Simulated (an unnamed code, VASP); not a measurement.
## B2O3 (glassy B2O3): VASP beside the unnamed code

One calculation is typed for both programs; each brings its own data sets. How far apart do they land? Of the first pair: The structure shown is the start of the unnamed-code relaxation below; VASP solves that cell, so the two are compared at the walk's first step.

Calculated with the unnamed code; plane waves, with VASP 6.6.1 beside it; PBE.

## 1. Set-up

The cell holds 150 atoms: 60 B and 90 O. Cell: a = 11.487 Å, b = 12.291 Å, c = 12.594 Å, α = 90.6°, β = 91.5°, γ = 89.4°. As first built, before any earlier steps moved the atoms or strained the cell (in the runner's words): 150 atoms (60 B, 90 O) placed at random at 1.93 g/cm^3, melted at 3000 K for 20 ps at fixed volume with the Buckingham and Coulomb pair potential of Guillot and Sator (Geochim. Cosmochim. Acta 71, 1249 (2007)) with the boron terms of Wang et al. (J. Non-Cryst. Solids 498, 294 (2018)). Quenched from 3000 K to 300 K at 100 K/ps and fixed volume, held 10 ps at zero pressure.

## 2. The unnamed code: relaxation, PBE

The unnamed code runs on its default PAW (the set named soft_2) files.

The two programs are compared at the cell with which this relaxation starts, whose forces are those of its first step.

input.yaml reads:

```yaml
crystal:
  lattice:
    - [11.4862, 0.06195, -0.15712]
    - [0.06195, 12.29041, -0.06854]
    - [-0.15712, -0.06854, 12.593]
  atoms:
    - { symbol: B, position: [0.36482, 0.32786, 0.63108] }
    - { symbol: B, position: [0.38656, 0.70191, 0.95216] }
    - { symbol: B, position: [0.51294, 0.93792, 0.55862] }
    - { symbol: B, position: [0.45412, 0.98564, 0.99792] }
    - { symbol: B, position: [0.27507, 0.64562, 0.61399] }
    - { symbol: B, position: [0.28261, 0.88463, 0.90826] }
    - { symbol: B, position: [0.95497, 0.52459, 0.9948] }
    - { symbol: B, position: [0.89994, 0.59549, 0.50909] }
    - { symbol: B, position: [0.25191, 0.65987, 0.34285] }
    - { symbol: B, position: [0.89864, 0.99655, 0.17413] }
    - { symbol: B, position: [0.98795, 0.95666, 0.67614] }
    - { symbol: B, position: [0.96063, 0.13758, 0.77897] }
    - { symbol: B, position: [0.62913, 0.09421, 0.92633] }
    - { symbol: B, position: [0.71411, 0.42659, 0.34397] }
    - { symbol: B, position: [0.73785, 0.57182, 0.02505] }
    - { symbol: B, position: [0.67967, 0.7431, 0.47163] }
    - { symbol: B, position: [0.08406, 0.50324, 0.16228] }
    - { symbol: B, position: [0.72012, 0.77039, 0.08079] }
    - { symbol: B, position: [0.90786, 0.32922, 0.27963] }
    - { symbol: B, position: [0.76268, 0.43923, 0.53601] }
    - { symbol: B, position: [0.70757, 0.09835, 0.11821] }
    - { symbol: B, position: [0.77375, 0.74975, 0.27312] }
    - { symbol: B, position: [0.15996, 0.15568, 0.10479] }
    - { symbol: B, position: [0.46187, 0.34266, 0.96571] }
    - { symbol: B, position: [0.54251, 0.14907, 0.25357] }
    - { symbol: B, position: [0.97292, 0.77336, 0.87477] }
    - { symbol: B, position: [0.74389, 0.23633, 0.59638] }
    - { symbol: B, position: [0.59841, 0.14496, 0.73285] }
    - { symbol: B, position: [0.43135, 0.87956, 0.16481] }
    - { symbol: B, position: [0.37032, 0.26273, 0.31699] }
[... 114 atom lines left out ...]
    - { symbol: O, position: [0.2311, 0.07376, 0.14602] }
    - { symbol: O, position: [0.01948, 0.55042, 0.24117] }
    - { symbol: O, position: [0.13668, 0.22591, 0.45444] }
    - { symbol: O, position: [0.73727, 0.81031, 0.18365] }
    - { symbol: O, position: [0.59804, 0.9604, 0.48533] }
    - { symbol: O, position: [0.32618, 0.18169, 0.37856] }
kpoints:
  mp_grid: { grid: [1, 1, 1] }
hamiltonian:
  xc: pbe
scf:
  occupations: { method: fixed }
output:
  forces: true
  eigenvalues: true
  stress: true
relax:
  f_tol: 0.05
  max_steps: 70
```

Command:

```bash
dft run input.yaml --threads 4 --pin off --max-ram 8192MiB --backend cpu --events-out ev --progress --plain --runs-dir out
```

Numbers of over 12 decimals in the logs are rounded to 6 here.

Output:

```text
Warning: output.stress: scf.convergence.dr2_threshold = 1e-7 eV (the SCF's general default) is looser than the 1.08e-8 eV advised for a printed stress (1e-10 eV for each atom of the cell: 150, of which 108 are counted). What an SCF threshold leaves in a stress goes as its square root, and in the free energy as the threshold itself, and one threshold admits the most on a small cell: [figures from the program's tests c [...]
Engine: dft, x86_64-unknown-linux-gnu
Pseudopotentials: kind: paw
Pseudopotential: B, paw, valence charge 3, recommended cutoff 420 eV (normal), B.paw
Pseudopotential: O, paw, valence charge 6, recommended cutoff 420 eV (normal), O.paw
Functional definition: PBE
  parameter kappa = 0.804
  parameter beta = 0.066725
  exchange = pbe_x(kappa = kappa, mu = beta*pi^2/3)
  correlation = pbe_c(beta = beta)
Crystal: 150 atoms, lattice volume = 1777.351 Å³
Basis set: ecut = 420 eV, 34733 PW (Γ), exchange–correlation on 160×180×180 points (8 copies of the dense FFT grid, shifted against one another)
Bands: 510, of which v1, the nominal top of the filled ones, is band 360 counted from 1 (359 counted from 0)
Symmetry: 1 space group operations
Space group: P1 (ITA 1), of the structure as read, at distance tolerance 1.2e-4 Å
k-points: 1
Non-local potential: B, projectors of the file, l = 0: 2, l = 1: 2, l = 2: 1
Non-local potential: O, projectors of the file, l = 0: 2, l = 1: 2, l = 2: 1
PAW form: soft (Blöchl's): semilocal exchange-correlation on the pseudo side does not see the compensation charge
PAW one-centre angular grid: B, 110 points (default); XC on 64 Gauss nodes
PAW one-centre angular grid: O, 110 points (default); XC on 64 Gauss nodes
Initial density: superposition of atomic densities (neutral atoms: chi_scale 0, normalization atom), corrected by the library's trained network
Initial wavefunctions: pseudopotential atomic-orbital guess
Functional: x = pbe(κ = 0.804, μ = 0.219515), c = pbe(β = 0.066725)
SCF iter   1: F=—  HF=-60548.854757 eV  |F-HF|=—  |Δ(HF+E_count)|=         —  Δρ=3.56e-3  dr2=1.93e-1  ethr=1.77e-3  ⟨swp⟩=5.0  Hψ=1745  notcnv=0  defer=146
preconditioner: auto → Resta (q_TF=auto, 2.347 Å⁻¹)  ε∞=3.0  [insulator: Δε(μ)=5.527 eV  Ē_g=16.876 eV  n_scr=396 (ndim 8)  ℏωp=23.6 eV  f_vac=0.197  ε∞_Penn≈3.0]
SCF iter   2: F=—  HF=-60548.874280 eV  |F-HF|=—  |Δ(HF+E_count)|=   1.95e-2  Δρ=1.67e-3  dr2=3.43e-2  ethr=2.68e-5  ⟨swp⟩=3.0  Hψ=951  notcnv=0  defer=148
SCF iter   3: F=—  HF=-60548.886816 eV  |F-HF|=—  |Δ(HF+E_count)|=   1.25e-2  Δρ=6.12e-4  dr2=7.44e-3  ethr=4.76e-6  ⟨swp⟩=4.0  Hψ=632  notcnv=0  defer=148
SCF iter   4: F=—  HF=-60548.887410 eV  |F-HF|=—  |Δ(HF+E_count)|=   5.94e-4  Δρ=1.67e-4  dr2=5.71e-4  ethr=1.03e-6  ⟨swp⟩=2.0  Hψ=782  notcnv=0  defer=148
SCF iter   5: F=—  HF=-60548.887482 eV  |F-HF|=—  |Δ(HF+E_count)|=   7.23e-5  Δρ=9.08e-5  dr2=1.21e-4  ethr=7.93e-8  ⟨swp⟩=2.0  Hψ=663  notcnv=0  defer=148
SCF iter   6: F=-60548.887504 eV  HF=-60548.887501 eV  |F-HF|=2.76e-6  |Δ(HF+E_count)|=   1.88e-5  Δρ=2.43e-5  dr2=9.11e-6  ethr=8.68e-9  ⟨swp⟩=16.0  Hψ=3698  notcnv=0
SCF 1 converged in 6 iterations: F = -60548.887504 eV  dr2 = 9.11e-6
  greatest PAW one-centre occupation: 0.864 electrons in one spin orbital (limit 2), on the O atom at site 60 (counted from 0), in its partial waves of l = 0
relax step   1: F+E_penalty+E_count = -60548.88750364 eV  Δ(F+E_penalty+E_count) = +0.000e0 eV  max|allowed force component| = 4.529e-1 eV/Å  Δτ_max = 0.0000 Å  (6 SCF iters, dr2 threshold 6.25e-5 eV, accepted)
Initial density: handed on by an earlier stage of this run
Initial wavefunctions: those handed on with the density
iter 1 solved again at ethr=7.32e-5 eV; its pass at ethr=3.10e-3 eV (dr2=5.27e-1 eV) is discarded
SCF iter   1: F=—  HF=-60549.355908 eV  |F-HF|=—  |Δ(HF+E_count)|=         —  Δρ=7.84e-3  dr2=5.35e-1  ethr=7.32e-5  ⟨swp⟩=2.0  Hψ=1628  notcnv=0  defer=146
[...]
- { symbol: B, position: [0.151844, 0.828602, 0.412485] }
    - { symbol: B, position: [0.437348, 0.525712, 0.043902] }
    - { symbol: B, position: [0.754498, 0.822963, 0.885457] }
    - { symbol: B, position: [0.296988, 0.967381, 0.488116] }
    - { symbol: B, position: [0.088087, 0.323246, 0.419672] }
    - { symbol: B, position: [0.550648, 0.529109, 0.225907] }
    - { symbol: B, position: [0.212665, 0.452694, 0.529228] }
    - { symbol: B, position: [0.487415, 0.492514, 0.676434] }
    - { symbol: B, position: [0.112971, 0.275677, 0.813639] }
    - { symbol: B, position: [0.491120, 0.647192, 0.554893] }
    - { symbol: B, position: [0.617242, 0.038299, 0.406435] }
    - { symbol: B, position: [0.270754, 0.256221, 0.951299] }
    - { symbol: B, position: [0.046583, 0.476905, 0.823324] }
    - { symbol: B, position: [0.824542, 0.093609, 0.463971] }
    - { symbol: B, position: [0.232112, 0.162314, 0.432736] }
    - { symbol: B, position: [0.203050, 0.976618, 0.737293] }
    - { symbol: B, position: [0.864641, 0.245767, 0.925285] }
    - { symbol: O, position: [0.487725, 0.792505, 0.200417] }
    - { symbol: O, position: [0.875220, 0.193199, 0.829840] }
    - { symbol: O, position: [0.516922, 0.539960, 0.582786] }
    - { symbol: O, position: [0.673680, 0.487436, 0.976231] }
    - { symbol: O, position: [0.296432, 0.378133, 0.555745] }
    - { symbol: O, position: [0.390461, 0.628983, 0.030449] }
    - { symbol: O, position: [0.254093, 0.868728, 0.454667] }
    - { symbol: O, position: [0.116828, 0.421891, 0.466384] }
    - { symbol: O, position: [0.132502, 0.910186, 0.092446] }
    - { symbol: O, position: [0.555084, 0.896787, 0.655754] }
    - { symbol: O, position: [0.871585, 0.686859, 0.260742] }
    - { symbol: O, position: [0.969253, 0.518717, 0.895193] }
    - { symbol: O, position: [0.489401, 0.939549, 0.086860] }
    - { symbol: O, position: [0.209285, 0.903357, 0.820380] }
    - { symbol: O, position: [0.341798, 0.726905, 0.307714] }
    - { symbol: O, position: [0.489353, 0.551450, 0.770280] }
    - { symbol: O, position: [0.514853, 0.619485, 0.279677] }
    - { symbol: O, position: [0.753903, 0.784816, 0.548373] }
    - { symbol: O, position: [0.824852, 0.171224, 0.543398] }
    - { symbol: O, position: [0.785883, 0.328623, 0.938780] }
    - { symbol: O, position: [0.858847, 0.553828, 0.048300] }
    - { symbol: O, position: [0.686183, 0.656082, 0.060296] }
    - { symbol: O, position: [0.899155, 0.302303, 0.172818] }
    - { symbol: O, position: [0.653202, 0.185869, 0.648152] }
[...]
- { symbol: O, position: [0.921044, 0.875974, 0.626483] }
    - { symbol: O, position: [0.954779, 0.964965, 0.264062] }
    - { symbol: O, position: [0.235448, 0.074829, 0.139063] }
    - { symbol: O, position: [0.018869, 0.551837, 0.247986] }
    - { symbol: O, position: [0.137168, 0.226490, 0.450532] }
    - { symbol: O, position: [0.733421, 0.801123, 0.181895] }
    - { symbol: O, position: [0.597051, 0.965261, 0.486124] }
    - { symbol: O, position: [0.323896, 0.190649, 0.371144] }
```

Wall time 54 s (4 threads of AMD EPYC 9R45 (Zen 5), shared host); peak memory 2.6 GiB.

## 3. VASP: single point, PBE, start cell, pair 1

The same cell, functional and mesh now go to VASP, with its own data sets.

Lines of VASP's logs that name or quote its potential files are left out.

INCAR reads:

```
SYSTEM = B2O3
PREC = Accurate
ENCUT = 520
EDIFF = 1E-06
NELM = 120
ISMEAR = 0
SIGMA = 0.01
LREAL = Auto
ALGO = Normal
GGA = PE
NBANDS = 465
LORBIT = 11
LWAVE = .FALSE.
LCHARG = .FALSE.
ISIF = 2
LASPH = .TRUE.
GGA_COMPAT = .FALSE.
EFERMI = MIDGAP
```

POSCAR reads:

```
B2O3
1.0
   11.4862000000      0.0619500000     -0.1571200000
    0.0619500000     12.2904100000     -0.0685400000
   -0.1571200000     -0.0685400000     12.5930000000
B O
60 90
Direct
    0.3648242494      0.3278615908      0.6310801890
    0.3865612845      0.7019060832      0.9521595451
    0.5129430095      0.9379191475      0.5586181676
    0.4541216921      0.9856436525      0.9979200839
    0.2750669348      0.6456206458      0.6139894668
    0.2826089838      0.8846283086      0.9082614109
    0.9549724404      0.5245897381      0.9947987493
    0.8999406267      0.5954920904      0.5090934407
    0.2519100759      0.6598716477      0.3428498145
    0.8986368843      0.9965464289      0.1741282553
    0.9879481129      0.9566596280      0.6761372078
    0.9606283009      0.1375771556      0.7789695431
    0.6291296408      0.0942129883      0.9263325822
    0.7141106526      0.4265876147      0.3439719988
    0.7378516132      0.5718203747      0.0250475513
    0.6796736261      0.7431013011      0.4716288798
    0.0840592939      0.5032391302      0.1622805849
    0.7201221882      0.7703913505      0.0807868039
    0.9078581901      0.3292179977      0.2796321195
    0.7626810668      0.4392278071      0.5360070772
    0.7075691079      0.0983505175      0.1182096564
    0.7737515752      0.7497459819      0.2731167662
    0.1599589075      0.1556801407      0.1047886175
    0.4618676283      0.3426636617      0.9657075208
    0.5425124458      0.1490732461      0.2535739725
    0.9729183063      0.7733577972      0.8747693852
    0.7438893755      0.2363299309      0.5963771899
    0.5984106705      0.1449632582      0.7328482543
    0.4313529442      0.8795616908      0.1648105561
    0.3703165252      0.2627321290      0.3169929161
[... 114 atom lines left out ...]
    0.2311011410      0.0737560172      0.1460228578
    0.0194837588      0.5504228870      0.2411726573
    0.1366776363      0.2259062239      0.4544396413
    0.7372722230      0.8103076477      0.1836479550
    0.5980357814      0.9604005364      0.4853322667
    0.3261760741      0.1816896158      0.3785596594
```

KPOINTS reads:

```
Automatic mesh
0
Gamma
1 1 1
0 0 0
```

The projector-augmented-wave data sets are B and O (PBE family, release 64).

Command:

```bash
export OMP_NUM_THREADS=3
mpirun -np 1 vasp_gam
```

Output:

```text
[banner, memory and clock lines left out]
running    1 mpi-ranks, on    1 nodes
[...]
Offloading initialized ...    1 GPUs detected
[...]
LDA part: xc-table for (Slater+PW92), standard interpolation
 POSCAR, INCAR and KPOINTS ok, starting setup
[...]
entering main loop
       N       E                     dE             d eps       ncg     rms          rms(c)
DAV:   1     0.664170033826E+04    0.66417E+04   -0.43624E+05   954   0.153E+03
DAV:   2    -0.719160992415E+03   -0.73609E+04   -0.70909E+04  1139   0.389E+02
DAV:   3    -0.129626040205E+04   -0.57710E+03   -0.57131E+03  1068   0.115E+02
DAV:   4    -0.130755778783E+04   -0.11297E+02   -0.11251E+02  1068   0.173E+01
[...]
DAV:  16    -0.119745460591E+04    0.57372E-05   -0.76086E-05  1068   0.209E-02    0.103E-02
DAV:  17    -0.119745460343E+04    0.24830E-05   -0.81599E-06  1060   0.102E-02    0.433E-03
DAV:  18    -0.119745460311E+04    0.32210E-06   -0.29645E-06   796   0.591E-03
   1 F= -.11974546E+04 E0= -.11974546E+04  d E =0.000000E+00
```

Parts of OUTCAR (step 3):

```text
  FREE ENERGIE OF THE ION-ELECTRON SYSTEM (eV)
  ---------------------------------------------------
  free  energy   TOTEN  =     -1197.4546031067 eV

  energy  without entropy=    -1197.4546031067  energy(sigma->0) =    -1197.45460311
```

The run ends at a pressure of -4.57 GPa, with forces up to 0.48 eV/Å.

## 4. Side by side

Known differences besides the potentials themselves: fixed occupations in the unnamed code, narrow Gaussian smearing in VASP; the cutoff is 420 eV in the unnamed code and 520 eV in VASP (PREC = Accurate, projectors in real space). Total energies have different zeros and are not compared.

Forces on 10 of the 150 atoms, those with the largest forces and the largest differences (eV/Å; atoms numbered as in POSCAR):

```tsv
atom	unnamed code x, y, z	VASP x, y, z
B20	0.027, -0.028, -0.033	0.006, -0.029, 0.048
B41	0.005, -0.026, -0.027	0.023, 0.049, 0.027
B53	-0.019, -0.058, 0.029	0.009, 0.001, -0.032
O95	0.079, 0.149, -0.453	0.072, 0.143, -0.437
O96	-0.165, 0.400, -0.153	-0.173, 0.403, -0.155
O108	0.408, 0.231, 0.023	0.399, 0.221, 0.013
O109	-0.280, -0.229, 0.282	-0.284, -0.223, 0.277
O111	-0.243, 0.191, 0.327	-0.238, 0.184, 0.315
O125	0.397, -0.220, -0.119	0.393, -0.211, -0.116
O131	0.283, -0.088, 0.383	0.277, -0.090, 0.377
```

The forces differ by 21 meV/Å r.m.s., which is 13.0 % of the r.m.s. force of 0.162 eV/Å (both taken over all components).

## 5. The unnamed code: relaxation, PBE

This run makes the geometry at which the two programs are then compared.

The structure compared here is the end of the unnamed-code relaxation.

This is the run of step 2 again, met here at its other cell.

## 6. VASP: single point, PBE, relaxed atoms in a fixed cell, pair 2

The same cell, functional and mesh now go to VASP, with its own data sets.

Edit INCAR of step 3 so:

```diff
@@ -2,3 +2,3 @@
 PREC = Accurate
-ENCUT = 520
+ENCUT = 600
 EDIFF = 1E-06
```

POSCAR reads:

```
B2O3
1.0
   11.4862000000      0.0619500000     -0.1571200000
    0.0619500000     12.2904100000     -0.0685400000
   -0.1571200000     -0.0685400000     12.5930000000
B O
60 90
Direct
    0.3644600000      0.3297200000      0.6331800000
    0.3885500000      0.7025400000      0.9491700000
    0.5157500000      0.9404400000      0.5608000000
    0.4506500000      0.9863000000      0.9942600000
    0.2742200000      0.6427900000      0.6135700000
    0.2856700000      0.8826900000      0.9027000000
    0.9593400000      0.5200100000      0.0029900000
    0.8953800000      0.5946800000      0.5124800000
    0.2533200000      0.6658700000      0.3441500000
    0.8919700000      0.9917400000      0.1735800000
    0.9897200000      0.9553100000      0.6753600000
    0.9616300000      0.1332700000      0.7824200000
    0.6250000000      0.0943900000      0.9265200000
    0.7122900000      0.4301500000      0.3426000000
    0.7422300000      0.5642800000      0.0253700000
    0.6775800000      0.7446700000      0.4707500000
    0.0838300000      0.5024100000      0.1720600000
    0.7206800000      0.7624500000      0.0790200000
    0.9059100000      0.3288000000      0.2803200000
    0.7609800000      0.4363400000      0.5339900000
    0.7023400000      0.0949200000      0.1178100000
    0.7690200000      0.7446800000      0.2729900000
    0.1640100000      0.1588800000      0.1059000000
    0.4645500000      0.3437900000      0.9656200000
    0.5419900000      0.1513300000      0.2546200000
    0.9743300000      0.7733700000      0.8735800000
    0.7417700000      0.2333400000      0.5955400000
    0.5970200000      0.1445000000      0.7340300000
    0.4266800000      0.8790600000      0.1575500000
    0.3746200000      0.2709700000      0.3151000000
[... 114 atom lines left out ...]
    0.2354500000      0.0748300000      0.1390600000
    0.0188700000      0.5518400000      0.2479900000
    0.1371700000      0.2264900000      0.4505300000
    0.7334200000      0.8011200000      0.1819000000
    0.5970500000      0.9652600000      0.4861200000
    0.3239000000      0.1906500000      0.3711400000
```

KPOINTS is that of step 3.

Output:

```text
[... set-up lines as in an earlier step ...]
 entering main loop
       N       E                     dE             d eps       ncg     rms          rms(c)
DAV:   1     0.726528122631E+04    0.72653E+04   -0.46952E+05   946   0.171E+03
DAV:   2    -0.658399987805E+03   -0.79237E+04   -0.76349E+04  1155   0.413E+02
DAV:   3    -0.129943137917E+04   -0.64103E+03   -0.63464E+03  1076   0.122E+02
DAV:   4    -0.131231103121E+04   -0.12880E+02   -0.12827E+02  1084   0.186E+01
[...]
DAV:  16    -0.119844126985E+04    0.66449E-05   -0.95839E-05  1060   0.237E-02    0.116E-02
DAV:  17    -0.119844126676E+04    0.30952E-05   -0.10470E-05  1060   0.113E-02    0.458E-03
DAV:  18    -0.119844126638E+04    0.37562E-06   -0.37206E-06   956   0.637E-03
   1 F= -.11984413E+04 E0= -.11984413E+04  d E =0.000000E+00
```

Parts of OUTCAR (step 6):

```text
  FREE ENERGIE OF THE ION-ELECTRON SYSTEM (eV)
  ---------------------------------------------------
  free  energy   TOTEN  =     -1198.4412663803 eV

  energy  without entropy=    -1198.4412663803  energy(sigma->0) =    -1198.44126638
```

The run ends at a pressure of -1.22 GPa, with forces up to 0.099 eV/Å.

## 7. Differences

What differs besides the data sets and the points named for the pairs above, as far as they apply: the cutoff is 420 eV in the unnamed code and 600 eV in VASP (PREC = Accurate, projectors in real space). Total energies have different zeros and are not compared.

Compared:

```tsv
quantity	unnamed code	VASP	difference
pressure (GPa)	-1.07	-1.22	+0.15
gap on the k mesh (eV)	5.587	5.556	+0.031
```

Forces on 7 of the 150 atoms, those with the largest forces and the largest differences (eV/Å; atoms numbered as in POSCAR):

```tsv
atom	unnamed code x, y, z	VASP x, y, z
B11	-0.013, -0.004, -0.002	-0.061, -0.039, -0.051
B12	-0.001, -0.007, -0.004	-0.058, -0.040, -0.028
B18	0.000, 0.000, -0.006	-0.042, 0.065, 0.008
B20	0.008, 0.003, 0.002	-0.017, -0.005, 0.089
B36	0.001, 0.001, 0.004	0.002, 0.076, -0.038
B41	0.004, 0.004, 0.002	0.023, 0.077, 0.054
B53	0.009, 0.002, -0.003	0.040, 0.066, -0.062
```

The forces differ by 23 meV/Å r.m.s., where the r.m.s. force is 0.005 eV/Å in the unnamed code and 0.023 eV/Å in VASP: the atoms lie near their places of rest in the unnamed code, so a percentage would say little (all taken over all components). A gap on the mesh is an upper bound, since the band edges may lie between its points.

## 8. Results

```json
{"r.m.s. force difference (single point, PBE, start cell, pair 1)": "21 meV/Å", "r.m.s. force difference (single point, PBE, relaxed atoms in a fixed cell, pair 2)": "23 meV/Å"}
```

**Reading.** The r.m.s. force difference is 23 meV/Å (single point, PBE, relaxed atoms in a fixed cell, pair 2), beyond the 12 meV/Å picked in this series as the mark of a large difference. What causes the difference of the single point, PBE, start cell, pair 1 pair stays open here. What causes the difference of the single point, PBE, relaxed atoms in a fixed cell, pair 2 pair stays open here. Such differences can come from data sets, numerical settings and the points named under the comparisons, not from the functional's error against experiment.

[Lines on the potential files, build, host, timing and source positions are cut from VASP's logs without a mark.]

[Logs are printed without paths, hosts, clocks, repeated set-up lines and the standing remarks that a program may print on its own settings, such as how far it seeks lower states.]

[Hosts, paths, dates, database ids (printed as entryN), source tags and the programs' standing remarks are cut or masked in the printed files.]

[VASP runs that did not converge can be left out without a line of their own.]
